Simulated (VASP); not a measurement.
# NdCd (Pm-3m) in VASP: a series of runs, part 2 of 2

VASP 6.6.1. Earlier steps stand in the parts before.

## Step 4: Single point, PBEsol, collinear spin, ferromagnetic start

This run uses another cell than the first one, of 29.12 Å³/atom.

File INCAR:

```
SYSTEM = NdCd
PREC = Accurate
ENCUT = 520
EDIFF = 1E-6
ISMEAR = 0
SIGMA = 0.1
LREAL = .False.
LASPH = .True.
NELM = 150
ALGO = Normal
ISIF = 2
LWAVE = .False.
LCHARG = .True.
ISPIN = 2
MAGMOM = 2.1 0
LORBIT = 11
LMAXMIX = 6
GGA = PS
LELF = .True.
LVHAR = .True.
NBANDS = 24
```

File KPOINTS:

```
regular mesh
0
Gamma
  8 8 8
  0 0 0
```

File POSCAR:

```
NdCd
1.0
    3.8763850773      0.0000000000      0.0000000000
    0.0000000000      3.8763850773      0.0000000000
    0.0000000000      0.0000000000      3.8763850773
Nd Cd
1 1
Direct
    0.5000000000      0.5000000000      0.5000000000
    0.0000000000      0.0000000000      0.0000000000
```

Potentials or basis: VASP PAW PBE potentials, release 64 (Nd, Cd).

Run with:

```console
> cat potpaw_PBE.64/Nd/POTCAR potpaw_PBE.64/Cd/POTCAR > POTCAR
> mpirun -np 1 vasp_std > vasp.out
```

OUTCAR:

```text
SYSTEM = NdCd
   PREC = Accurate
   ENCUT = 520
   EDIFF = 1E-6
   ISMEAR = 0
   LREAL = .False.
   LASPH = .True.
   NELM = 150
   ISIF = 2
   ISPIN = 2
   LORBIT = 11
   GGA = PS

 ion  position               nearest neighbor table
   1  0.500  0.500  0.500-   2 3.36   2 3.36   2 3.36   2 3.36   2 3.36   2 3.36   2 3.36   2 3.36

   2  0.000  0.000  0.000-   1 3.36   1 3.36   1 3.36   1 3.36   1 3.36   1 3.36   1 3.36   1 3.36

  LATTYP: Found a simple cubic cell.
 ALAT       =     3.8763850773

  Lattice vectors:

 A1 = (   3.8763850773,   0.0000000000,   0.0000000000)
 A2 = (   0.0000000000,   3.8763850773,   0.0000000000)
 A3 = (   0.0000000000,   0.0000000000,   3.8763850773)

Analysis of symmetry for initial positions (statically):
=====================================================================
 Subroutine PRICEL returns:
 Original cell was already a primitive cell.

 Routine SETGRP: Setting up the symmetry group for a
 simple cubic supercell.

 Subroutine GETGRP returns: Found 48 space group operations
 (whereof 48 operations were pure point group operations)
 out of a pool of 48 trial point group operations.

The static configuration has the point symmetry O_h .

Analysis of symmetry for dynamics (positions and initial velocities):
=====================================================================
 Subroutine PRICEL returns:
 Original cell was already a primitive cell.

 Routine SETGRP: Setting up the symmetry group for a
 simple cubic supercell.

 Subroutine GETGRP returns: Found 48 space group operations
 (whereof 48 operations were pure point group operations)
 out of a pool of 48 trial point group operations.

The dynamic configuration has the point symmetry O_h .

Analysis of structural, dynamic, and magnetic symmetry:
=====================================================================
 Subroutine PRICEL returns:
 Original cell was already a primitive cell.

 Routine SETGRP: Setting up the symmetry group for a
 simple cubic supercell.

 Subroutine GETGRP returns: Found 48 space group operations
 (whereof 48 operations were pure point group operations)
 out of a pool of 48 trial point group operations.

The overall configuration has the point symmetry O_h .

 Subroutine INISYM returns: Found 48 space group operations
 (whereof 48 operations are pure point group operations),
 and found     1 'primitive' translations

----------------------------------------------------------------------------------------

                                     Primitive cell

  volume of cell :      58.2480

  direct lattice vectors                    reciprocal lattice vectors
     3.876385077  0.000000000  0.000000000     0.257972307  0.000000000  0.000000000
     0.000000000  3.876385077  0.000000000     0.000000000  0.257972307  0.000000000
     0.000000000  0.000000000  3.876385077     0.000000000  0.000000000  0.257972307

  length of vectors
     3.876385077  3.876385077  3.876385077     0.257972307  0.257972307  0.257972307

  position of ions in fractional coordinates (direct lattice)
     0.500000000  0.500000000  0.500000000
     0.000000000  0.000000000  0.000000000

  ion indices of the primitive-cell ions
[... 63 lines left out ...]
   NGX,Y,Z   is equivalent  to a cutoff of  12.87, 12.87, 12.87 a.u.
   NGXF,Y,Z  is equivalent  to a cutoff of  25.73, 25.73, 25.73 a.u.
 SYSTEM =  NdCd
   PREC   = accura    normal or accurate (medium, high low for compatibility)
   ISTART =      0    job   : 0-new  1-cont  2-samecut
   ICHARG =      2    charge: 1-file 2-atom 10-const
   ISPIN  =      2    spin polarized calculation?
   LNONCOLLINEAR =      F non collinear calculations
   LSORBIT =      F    spin-orbit coupling
   LASPH  =      T    aspherical Exc in radial PAW
   ENCUT  =  520.0 eV  38.22 Ry    6.18 a.u.   7.21  7.21  7.21*2*pi/ulx,y,z
   NELM   =    150;   NELMIN=  2; NELMDL= -5     # of ELM steps
   EDIFF  = 0.1E-05   stopping-criterion for ELM
   LREAL  =      F    real-space projection
   EDIFFG = 0.1E-04   stopping-criterion for IOM
   NSW    =      0    number of steps for IOM
   IBRION =     -1    ionic relax: 0-MD 1-quasi-New 2-CG
   NFREE  =      0    steps in history (QN), initial steepest desc. (CG)
   ISIF   =      2    stress and relaxation
   ISYM   =      2    0-nonsym 1-usesym 2-fastsym
   POTIM  = 0.5000    time-step for ionic-motion
   TEBEG  =    0.0;   TEEND  =   0.0 temperature during run
   PSTRESS=    0.0 pullay stress
   NELECT =      26.0000    total number of electrons
   NUPDOWN=      -1.0000    fix difference up-down
   EMIN   =  10.00;   EMAX   =-10.00  energy-range for DOS
   EFERMI =   0.00;   METHOD = LEGACY
   ISMEAR =     0;   SIGMA  =   0.10  broadening in eV -4-tet -1-fermi 0-gaus
   EFERMI_NEDOS =   21; number of points for ismear=-14 and -15
   IALGO  =     38    algorithm
   IMIX   =      4    mixing-type and parameters
     AMIX     =   0.40;   BMIX     =  1.00
     AMIX_MAG =   1.60;   BMIX_MAG =  1.00
  volume/ion in A,a.u.               =      29.12       196.54
  Fermi-wavevector in a.u.,A,eV,Ry     =   1.251139  2.364311 21.297877  1.565350
  Thomas-Fermi vector in A             =   2.385101
   LORBIT       =     11    0 simple, 1 ext, 2 COOP (PROOUT), +10 PAW based schemes
   GGA     = PS    functional components
   LHFCALC =     F    Hartree Fock is set to
   AEXX    =    0.0000 exact exchange contribution
   IVDW    =     0    specifies the selected vdW correction
   LEPSILON=     F    determine dielectric tensor
   LRPA    =     F    only Hartree local field effects (RPA)
 spin polarized calculation
 Gauss-broadening in eV      SIGMA  =   0.10
  energy-cutoff  :      520.00
  volume of cell :       58.25
 maximum number of plane-waves:      1596
 NGX is ok and might be reduce to    30
   NGX = 15   NGY = 15   NGZ = 15

 number of electron      25.9999988 magnetization       3.9656519

 Free energy of the ion-electron system (eV)
  ---------------------------------------------------
  ext. energy  EPLUGINS =         0.00000000
  ---------------------------------------------------
  free energy    TOTEN  =        -8.58672422 eV

  energy without entropy =       -8.52756486  energy(sigma->0) =       -8.55714454

 E-fermi :   3.5021     XC(G=0): -10.2726

 val. band max:        3.5012022558   @ k =   0.5000   0.1250   0.1250
 cond. band min:       3.5097269542   @ k =   0.2500   0.1250   0.0000
 fundamental gap:      0.0085246984
 Fermi energy:         3.5021143001

 spin component 1

 k-point     1 :       0.0000    0.0000    0.0000
  band No.  band energies     occupation
      1     -33.8454      1.00000
      2     -14.9353      1.00000
      3     -14.9353      1.00000
      4     -14.9353      1.00000
      5      -5.1015      1.00000
      6      -5.1015      1.00000
[... 637 lines left out ...]
     23       8.4059      0.00000
     24       8.9740      0.00000

 [... further k-points ...]

 spin component 2

 k-point     1 :       0.0000    0.0000    0.0000
  band No.  band energies     occupation
      1     -32.2304      1.00000
      2     -13.6799      1.00000
      3     -13.6799      1.00000
      4     -13.6799      1.00000
      5      -5.0676      1.00000
      6      -5.0676      1.00000
[... 637 lines left out ...]
     23       8.9470      0.00000
     24       9.8430      0.00000

 [... further k-points ...]
[... 5 lines left out ...]
  --------------------------------------------------------------------------------------
  -------------------------------------------------------------------------------------
  Total       -0.7647945     -0.7647945     -0.7647945      0.0000000     -0.0000000     -0.0000000
  in kB      -21.0365533    -21.0365533    -21.0365533      0.0000000     -0.0000000     -0.0000000
  external PRESSURE =     -21.0365533 kB  Pullay stress =       0.0000000 kB

 VOLUME and BASIS-vectors are now :
 -----------------------------------------------------------------------------
  energy-cutoff  :      520.00
  volume of cell :       58.25
      direct lattice vectors                 reciprocal lattice vectors
     3.876385077  0.000000000  0.000000000     0.257972307  0.000000000  0.000000000
     0.000000000  3.876385077  0.000000000     0.000000000  0.257972307  0.000000000
     0.000000000  0.000000000  3.876385077     0.000000000  0.000000000  0.257972307

 POSITION                                       TOTAL-FORCE (eV/Angst)
 -----------------------------------------------------------------------------------
      1.93819      1.93819      1.93819         0.000000      0.000000      0.000000
      0.00000      0.00000      0.00000         0.000000      0.000000      0.000000
 -----------------------------------------------------------------------------------
    total drift:                                0.000000      0.000000     -0.000000

  FREE ENERGIE OF THE ION-ELECTRON SYSTEM (eV)
  ---------------------------------------------------
  free  energy   TOTEN  =        -8.5867242237 eV

  energy  without entropy=       -8.5275648626  energy(sigma->0) =       -8.55714454

 total charge

# of ion       s       p       d       f       tot
--------------------------------------------------
    1        1.996   5.415   0.428   3.336  11.174
    2        0.617   0.305   9.440   0.000  10.362
--------------------------------------------------
tot          2.612   5.720   9.868   3.336  21.536

 magnetization (x)

# of ion       s       p       d       f       tot
--------------------------------------------------
    1       -0.007  -0.106   0.115   3.301   3.303
    2       -0.009   0.040   0.005   0.000   0.036
--------------------------------------------------
tot         -0.016  -0.066   0.120   3.301   3.339
```

OSZICAR:

```text
N       E                     dE             d eps       ncg     rms          rms(c)
DAV:   1     0.177820517581E+03    0.17782E+03   -0.11474E+04  4464   0.270E+03
DAV:   2     0.887198536018E+01   -0.16895E+03   -0.15545E+03  5280   0.354E+02
DAV:   3    -0.745223017908E+01   -0.16324E+02   -0.15781E+02  5384   0.120E+02
DAV:   4    -0.849637188973E+01   -0.10441E+01   -0.10396E+01  5704   0.131E+01
[... 12 lines left out ...]
DAV:  17    -0.858671922749E+01    0.62915E-04   -0.50875E-04  5032   0.232E-01    0.239E-01
DAV:  18    -0.858671771042E+01    0.15171E-05   -0.18816E-04  5368   0.128E-01    0.497E-02
DAV:  19    -0.858672550130E+01   -0.77909E-05   -0.17389E-05  5432   0.261E-02    0.547E-02
DAV:  20    -0.858672414730E+01    0.13540E-05   -0.79514E-06  4880   0.415E-02    0.145E-02
DAV:  21    -0.858672422367E+01   -0.76370E-07   -0.25318E-07  2000   0.869E-03
   1 F= -.85867242E+01 E0= -.85571445E+01  d E =-.591594E-01  mag=     3.9660
```

stdout:

```text
POSCAR found type information on POSCAR NdCd
 POSCAR found :  2 types and       2 ions
 scaLAPACK will be used
 -----------------------------------------------------------------------------
|                                                                             |
|                                                                             |
|     You enforced a specific xc type in the INCAR file but a different       |
|     I HOPE YOU KNOW WHAT YOU ARE DOING!                                     |
|                                                                             |
 -----------------------------------------------------------------------------

 LDA part: xc-table for (Slater+PW92), standard interpolation
 POSCAR, INCAR and KPOINTS ok, starting setup
 FFT: planning ... GRIDC
 FFT: planning ... GRID_SOFT
 FFT: planning ... GRID
 WAVECAR not read
 entering main loop
```

It took 3.9 min on 1 thread of Oxide Virtual Turin-like, shared host; peak memory 0.22 GiB.

Results:

```yaml
Free_energy: -8.5867 eV
Pressure: -2.1 GPa
Band_gap_on_the_k_mesh: zero (filled and empty bands overlap)
Net_moment: 3.97 μB per cell
Site_moments: Nd +3.30; Cd +0.04 μB
Valence_electrons_inside_the_program's_atomic_spheres: Nd 11.17; Cd 10.36
```

Caveat: the magnetic or orbital state may not be the lowest; the PAW data sets were made with another functional, which shifts forces and pressure a little; spin-orbit coupling is left out, which moves the levels of the heavy elements; semilocal functionals describe open f shells poorly, which spoils levels, moments and volumes. The state reached can hang on the start; a lower one may exist.

## Step 5: Single point, PBEsol, collinear spin, ferromagnetic start

This run uses another cell than the first one, of 29.83 Å³/atom.

File INCAR:

```
  PREC = Accurate
  ENCUT = 520
  EDIFF = 1E-7
  ISMEAR = 0
  SIGMA = 0.1
  LREAL = F
  LASPH = T
  NELM = 150
  ALGO = Normal
  ISIF = 2
  LWAVE = F
  LCHARG = F
  ISPIN = 2
  MAGMOM = 2.1 0
  LORBIT = 11
  LMAXMIX = 6
  GGA = PS
  NBANDS = 24
```

File KPOINTS:

```
regular mesh
0
Gamma
  8 8 8
```

File POSCAR:

```
NdCd
1.0
    3.9076475974      0.0000000000      0.0000000000
    0.0000000000      3.9076475974      0.0000000000
    0.0000000000      0.0000000000      3.9076475974
Nd Cd
1 1
Direct
    0.5000000000      0.5000000000      0.5000000000
    0.0000000000      0.0000000000      0.0000000000
```

Run with:

```console
> cat potpaw_PBE.64/Nd/POTCAR potpaw_PBE.64/Cd/POTCAR > POTCAR
> mpirun -np 1 vasp_std > vasp.out
```

Wall time 3.6 min (1 thread of Oxide Virtual Turin-like, shared host); peak memory 0.22 GiB.

It converged, with:

```yaml
Free_energy: -8.5651 eV
Pressure: -2.8 GPa
Band_gap_on_the_k_mesh: zero (filled and empty bands overlap)
Net_moment: 3.96 μB per cell
Site_moments: Nd +3.31; Cd +0.03 μB
Valence_electrons_inside_the_program's_atomic_spheres: Nd 11.17; Cd 10.35
```

Levels at points of the mesh, in eV from the Fermi level:
Spin up:
```csv
k point,band 13,band 14,band 15,band 16,band 17,band 18,band 19,band 20
"(0.00, 0.00, 0.00)",-0.10,-0.10,-0.03,-0.03,0.42,0.42,0.42,4.05
"(0.50, 0.00, 0.00)",-0.12,0.02,0.02,0.22,0.35,0.50,0.50,1.22
"(0.50, 0.50, 0.00)",-0.23,-0.04,-0.04,0.06,0.24,0.57,0.86,0.86
"(0.50, 0.50, 0.50)",-1.35,-0.09,-0.09,-0.09,0.55,0.55,0.55,0.64
```
Spin down:
| k point | band 8 | band 9 | band 10 | band 11 | band 12 | band 13 | band 14 | band 15 |
| --- | --- | --- | --- | --- | --- | --- | --- | --- |
| (0.00, 0.00, 0.00) | -8.35 | -8.35 | -5.81 | 0.67 | 0.67 | 2.04 | 2.04 | 2.04 |
| (0.50, 0.00, 0.00) | -8.34 | -8.30 | -3.20 | -2.40 | 0.97 | 1.73 | 1.73 | 1.92 |
| (0.50, 0.50, 0.00) | -8.43 | -8.18 | -3.37 | 0.43 | 0.43 | 0.93 | 2.23 | 2.28 |
| (0.50, 0.50, 0.50) | -8.18 | -8.18 | -1.30 | -1.30 | -1.30 | -0.73 | 2.20 | 2.20 |

Caveat: the magnetic or orbital state may not be the lowest; the PAW data sets were made with another functional, which shifts forces and pressure a little; spin-orbit coupling is left out, which moves the levels of the heavy elements; semilocal functionals describe open f shells poorly, which spoils levels, moments and volumes.

## Step 6: Single point, PBEsol, collinear spin, ferromagnetic start

This run uses another cell than the first one, of 30.54 Å³/atom.

File INCAR:

```
ALGO     = Normal         # electronic algorithm
EDIFF    = 1E-6           # SCF threshold, eV
ENCUT    = 520            # plane-wave cutoff, eV
GGA      = PS             # functional
ISIF     = 2              # what is computed and relaxed
ISMEAR   = 0              # smearing method
ISPIN    = 2              # spin polarisation
LASPH    = T              # aspherical terms in the spheres
LCHARG   = F              # write CHGCAR
LMAXMIX  = 6              # l up to which the mixer works
LORBIT   = 11             # projections on sites
LREAL    = F              # projectors in reciprocal space
LWAVE    = F              # write WAVECAR
MAGMOM   = 2.1 0          # initial moments
NBANDS   = 24             # bands
NELM     = 150            # most SCF steps
PREC     = Accurate       # precision mode
SIGMA    = 0.1            # smearing width, eV
```

File KPOINTS:

```
k-points
0
Gamma
  8 8 8
```

File POSCAR:

```
NdCd
1.0
    3.9384177430      0.0000000000      0.0000000000
    0.0000000000      3.9384177430      0.0000000000
    0.0000000000      0.0000000000      3.9384177430
Nd Cd
1 1
Direct
    0.5000000000      0.5000000000      0.5000000000
    0.0000000000      0.0000000000      0.0000000000
```

Potentials or basis: VASP PAW PBE potentials, release 64 (Nd, Cd).

Run with:

```console
> cat potpaw_PBE.64/Nd/POTCAR potpaw_PBE.64/Cd/POTCAR > POTCAR
> mpirun -np 1 vasp_std > vasp.out
```

Wall time 3.5 min (1 thread of Oxide Virtual Turin-like, shared host); peak memory 0.22 GiB.

Results (log left out):

```
Free energy                                           : -8.5374 eV
Pressure                                              : -3.5 GPa
Band gap on the k mesh                                : zero (filled and empty bands overlap)
Net moment                                            : 3.96 μB per cell
Site moments                                          : Nd +3.31; Cd +0.03 μB
Valence electrons inside the program's atomic spheres : Nd 11.17; Cd 10.34
```

Levels at points of the mesh, in eV from the Fermi level:
Spin up:
| k point | band 13 | band 14 | band 15 | band 16 | band 17 | band 18 |
| --- | --- | --- | --- | --- | --- | --- |
| (0.00, 0.00, 0.00) | -0.10 | -0.10 | -0.01 | -0.01 | 0.42 | 0.42 |
| (0.50, 0.00, 0.00) | -0.12 | 0.02 | 0.02 | 0.24 | 0.36 | 0.50 |
| (0.50, 0.50, 0.00) | -0.22 | -0.05 | -0.05 | 0.06 | 0.23 | 0.56 |
| (0.50, 0.50, 0.50) | -1.36 | -0.09 | -0.09 | -0.09 | 0.54 | 0.54 |
Spin down:
```tsv
k point	band 7	band 8	band 9	band 10	band 11	band 12	band 13	band 14	band 15	band 16
(0.00, 0.00, 0.00)	-8.33	-8.33	-8.33	-5.75	0.67	0.67	2.04	2.04	2.04	2.40
(0.50, 0.00, 0.00)	-8.35	-8.32	-8.29	-3.21	-2.37	0.98	1.72	1.72	1.92	2.13
(0.50, 0.50, 0.00)	-8.41	-8.40	-8.17	-3.33	0.41	0.41	0.90	2.23	2.27	2.27
(0.50, 0.50, 0.50)	-8.39	-8.17	-8.17	-1.25	-1.25	-1.25	-0.77	2.20	2.20	2.20
```

Caveat: the magnetic or orbital state may not be the lowest; the cell stands under tension; the PAW data sets were made with another functional, which shifts forces and pressure a little; spin-orbit coupling is left out, which moves the levels of the heavy elements; semilocal functionals describe open f shells poorly, which spoils levels, moments and volumes.

## Step 7: Summary

| cell | gap on the mesh (eV) | pressure (GPa) | moment (μB) |
| --- | --- | --- | --- |
| a = 3.812 Å, 2 atoms | none | -0.3 | 3.98 |
| a = 3.845 Å, 2 atoms | none | -1.3 | 3.97 |
| a = 3.876 Å, 2 atoms | none | -2.1 | 3.97 |
| a = 3.908 Å, 2 atoms | none | -2.8 | 3.96 |
| a = 3.938 Å, 2 atoms | none | -3.5 | 3.96 |

Alike in all rows: task single point; level PBEsol; potentials or basis VASP PAW PBE potentials, release 64 (Nd, Cd); spin collinear, ferromagnetic start; k mesh 8 × 8 × 8; cutoff (eV) 520; smearing gaussian 0.1 eV.

Caveats: the magnetic or orbital state may not be the lowest; the PAW data sets were made with another functional, which shifts forces and pressure a little; spin-orbit coupling is left out, which moves the levels of the heavy elements; semilocal functionals describe open f shells poorly, which spoils levels, moments and volumes; the cell stands under tension (at least some runs).

Absolute energies hang on the potentials; compare differences alone.
